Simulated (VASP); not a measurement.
# LiF (Griceite): structure and properties in VASP, part 2 of 2

What structure does LiF (Griceite) take at this level, and what are its properties? The start is a cell from a database of measured crystal structures.

VASP 6.6.1; r2SCAN with rVV10; plane waves and PAW (Li_sv, F).

So far, gap on the k-mesh (eV): step 2 (relaxing cell and atoms (r2SCAN + rVV10)) 10.7; step 6 (density of states (r2SCAN + rVV10)) 10.7; step 7 (optical spectrum (r2SCAN + rVV10)) 10.7; step 8 (volume scan with r2SCAN + rVV10) 11.4; step 9 (volume scan with r2SCAN + rVV10 (run 2)) 11.2.

## (12) Volume scan with r2SCAN + rVV10 (run 5)

INCAR reads:

```
SYSTEM = LiF
PREC = Accurate
ENCUT = 650
EDIFF = 1E-06
NELM = 100
ISMEAR = 0
SIGMA = 0.05
LREAL = .FALSE.
ALGO = Normal
METAGGA = R2SCAN
LUSE_VDW = .TRUE.
IVDW_NL = 2
BPARAM = 11.95
CPARAM = 0.0093
LASPH = .TRUE.
NBANDS = 11
LORBIT = 11
LWAVE = .FALSE.
LCHARG = .FALSE.
KPAR = 2
ISIF = 2
```

POSCAR reads:

```
LiF
1.0
    0.0000000000      1.9920006665      1.9920006665
    1.9920006665      0.0000000000      1.9920006665
    1.9920006665      1.9920006665      0.0000000000
Li F
1 1
Direct
    0.0000000000      0.0000000000      0.0000000000
    0.5000000000      0.5000000000      0.5000000000
```

KPOINTS reads:

```
Automatic mesh
0
Gamma
10 10 10
0 0 0
```

The projector-augmented-wave data sets are Li_sv and F (PBE family, release 64).

Run with:

```bash
> mpirun -np 2 vasp_std
```

It took 19 s on 2 MPI ranks of Intel Xeon 6975P-C (Granite Rapids), shared host; peak memory 0.4 GiB; 37 s of CPU time.

The pressure falls from -0.03 to -1.74 GPa.

The run ends at a pressure of -1.74 GPa.

## (13) Volume scan with r2SCAN + rVV10 (run 6)

INCAR is that of step 12.

POSCAR reads:

```
LiF
1.0
    0.0000000000      2.0049360982      2.0049360982
    2.0049360982      0.0000000000      2.0049360982
    2.0049360982      2.0049360982      0.0000000000
Li F
1 1
Direct
    0.0000000000      0.0000000000      0.0000000000
    0.5000000000      0.5000000000      0.5000000000
```

KPOINTS is that of step 12.

Run with:

```bash
> mpirun -np 2 vasp_std
```

It took 18 s on 2 MPI ranks; peak memory 0.39 GiB; 34 s of CPU time.

The pressure falls from -1.74 to -3.34 GPa.

The run ends at a pressure of -3.34 GPa.

## (14) Volume scan with r2SCAN + rVV10 (run 7)

A prediction first. A parabola through the 6 pressures of evenly scaled cells so far, P = -0.08 -87.7 t +134 t² GPa with t = ln(V/V₁) and V₁ the volume at scale 1, gives -4.73 GPa at t = +0.0583.

INCAR is that of step 13.

POSCAR reads:

```
LiF
1.0
    0.0000000000      2.0177067361      2.0177067361
    2.0177067361      0.0000000000      2.0177067361
    2.0177067361      2.0177067361      0.0000000000
Li F
1 1
Direct
    0.0000000000      0.0000000000      0.0000000000
    0.5000000000      0.5000000000      0.5000000000
```

KPOINTS is that of step 13.

Run with:

```bash
> mpirun -np 2 vasp_std
```

It took 19 s on 2 MPI ranks; peak memory 0.39 GiB.

The pressure falls from -3.34 to -4.60 GPa. The parabola predicted -4.73 GPa, -0.13 GPa off.

## (15) The series together

Times are for 2 MPI ranks of Intel Xeon 6975P-C (Granite Rapids), shared host. The series side by side:

| no. | volume scale | energy above the lowest point (meV/atom) | pressure (GPa) | gap on the k-mesh (eV) | time | memory (GiB) |
| --- | --- | --- | --- | --- | --- | --- |
| 1 | 0.94 | 10.93 | 5.890 | 11.38 | 21 s | 0.39 |
| 2 | 0.96 | 5.17 | 3.685 | 11.16 | 19 s | 0.39 |
| 3 | 0.98 | 1.7 | 1.715 | 10.94 | 19 s | 0.4 |
| 4 | 1 | 0.04 | -0.03136 | 10.73 | 19 s | 0.38 |
| 5 | 1.02 | 0 | -1.736 | 10.53 | 19 s | 0.4 |
| 6 | 1.04 | 1.73 | -3.336 | 10.34 | 18 s | 0.39 |
| 7 | 1.06 | 4.87 | -4.599 | 10.15 | 19 s | 0.39 |

## (16) Fit for r2SCAN + rVV10

This step: Birch-Murnaghan fit, r2SCAN with rVV10; plane waves and PAW (VASP 6.6.1).

Derived from the runs above.

Numbers from this step:

* pressure derivative of the bulk modulus: 3.430
* r.m.s. error of the fit: 4.46e-5 eV/atom
* minimum inside the sampled range: yes
* bulk modulus: 87.40 GPa
* equilibrium volume of the fit: 7.820 Å³/atom

The energy above the fitted minimum by volume:

| volume (Å³/atom) | energy above the fitted minimum (eV/atom) |
| --- | --- |
| 7.284 | 0.0111 |
| 7.439 | 0.00536 |
| 7.594 | 0.00189 |
| 7.749 | 2.3e-4 |
| 7.904 | 1.9e-4 |
| 8.059 | 0.00192 |
| 8.214 | 0.00506 |

The fitted volume lies +0.91 % from the relaxed one. At a finite cutoff and mesh the minimum of the energy and the zero of the stress don't quite coincide, and the relaxation stops at a threshold.

## (17) Vibrations at Γ (r2SCAN + rVV10)

This step: r2SCAN with rVV10; plane waves and PAW (Li_sv, F) (VASP 6.6.1).

Zone-centre modes test whether the atoms sit at a minimum within this cell. IBRION = 6 takes the force constants from differences of forces between displaced cells, so the forces must be tight.

INCAR, as its differences from that of step 14:

```diff
@@ -3,3 +3,3 @@
 ENCUT = 650
-EDIFF = 1E-06
+EDIFF = 1E-08
 NELM = 100
@@ -20,2 +20,6 @@
 KPAR = 2
+IBRION = 6
+NFREE = 2
+POTIM = 0.015
 ISIF = 2
+NSW = 1
```

POSCAR reads:

```
LiF
1.0
    0.0000000000      1.9788950195      1.9788950195
    1.9788950195      0.0000000000      1.9788950195
    1.9788950195      1.9788950195      0.0000000000
Li F
1 1
Direct
    0.0000000000      0.0000000000      0.0000000000
    0.5000000000      0.5000000000      0.5000000000
```

KPOINTS is that of step 14.

Run with:

```bash
> mpirun -np 2 vasp_std
```

The job ended after 95 s (2 MPI ranks; peak memory 0.44 GiB).

The last energy, forces, stress and levels in OUTCAR belong to the last displaced cell, not to the cell of POSCAR.

Numbers from this step:

```yaml
pressure_of_the_cell: -0.06117 GPa
largest_force_of_the_cell: 0 eV/Å
```

Transverse limit, no LO-TO splitting. Modes at Γ, with each element's share of the kinetic energy (negative means imaginary):

| mode | frequency (cm⁻¹) | symmetry | Li % | F % |
| --- | --- | --- | --- | --- |
| 1 | -8.8 | acoustic | 29 | 71 |
| 2 | -8.8 | acoustic | 29 | 71 |
| 3 | -8.8 | acoustic | 29 | 71 |
| 4 | 359.4 | T1u | 71 | 29 |
| 5 | 359.4 | T1u | 71 | 29 |
| 6 | 359.4 | T1u | 71 | 29 |

Displacements in mode 4 (359.4 cm⁻¹), the largest set to 1:
```
Li1  0.00 -1.00  1.00
F2   0.00  0.39 -0.39
```

The three acoustic modes lie within 8.8 cm⁻¹ of zero, and all others are real. By the characters of their eigenvectors the optical modes sort into (cm⁻¹) infrared active: T1u 359.

## (18) Outcome

```yaml
relaxed_volume: 7.749 Å³/atom
relaxed_conventional_cell_a_b_c: 3.958, 3.958, 3.958 Å
space_group_after_relaxing_within_0p02_a: Fm-3m (No. 225)
band_gap: 10.7 eV, direct
gap_among_the_points_of_the_dos_mesh_alone_an_upper_bound: 10.7 eV
strongest_peak_of_eps_2_mean_over_directions: 21.6 eV
eps_1_at_zero_frequency_no_local_fields_mean: 1.95
bulk_modulus_from_the_fit: 87.4 GPa
volume_from_the_fit: 7.82 Å³/atom
highest_zone_centre_mode: 359 cm⁻¹
```

**Reading.** With r2SCAN + rVV10, LiF (Griceite) relaxes to 7.749 Å³/atom in space group Fm-3m (held by the symmetry of the run), has a direct gap of 10.7 eV and has a bulk modulus of 87.4 GPa. Against the listed cell the volume lies -5.1 %. Band structure (r2SCAN + rVV10): On this path the gap is direct, 10.73 eV, with the valence top at Γ and the conduction bottom at Γ. Vibrations at Γ (r2SCAN + rVV10): The highest mode in this list at Γ, 359.4 cm⁻¹, is mostly motion of Li (71 % of the kinetic energy). Semilocal functionals usually underestimate gaps. Modes at Γ alone can't show that the crystal is stable at other wave vectors, and the LO-TO splitting is not included. No search among competing phases was made, and a listed structure need not be the one stable at ambient conditions. All values are for a static lattice at zero temperature.

[Lines on the potential files, build, host, timing and source positions are cut from VASP's logs without a mark.]

[Logs are printed without paths, hosts, clocks, repeated set-up lines and the standing remarks that a program may print on its own settings, such as how far it seeks lower states.]

[Hosts, paths, dates, database ids (printed as entryN), source tags and the programs' standing remarks are cut or masked in the printed files.]

[A measured line is paired with the nearest computed mode of its activity, which favours agreement.]

[In band tables of VASP the shares of atoms and orbitals are scaled to a sum of 1 inside the atoms' spheres.]
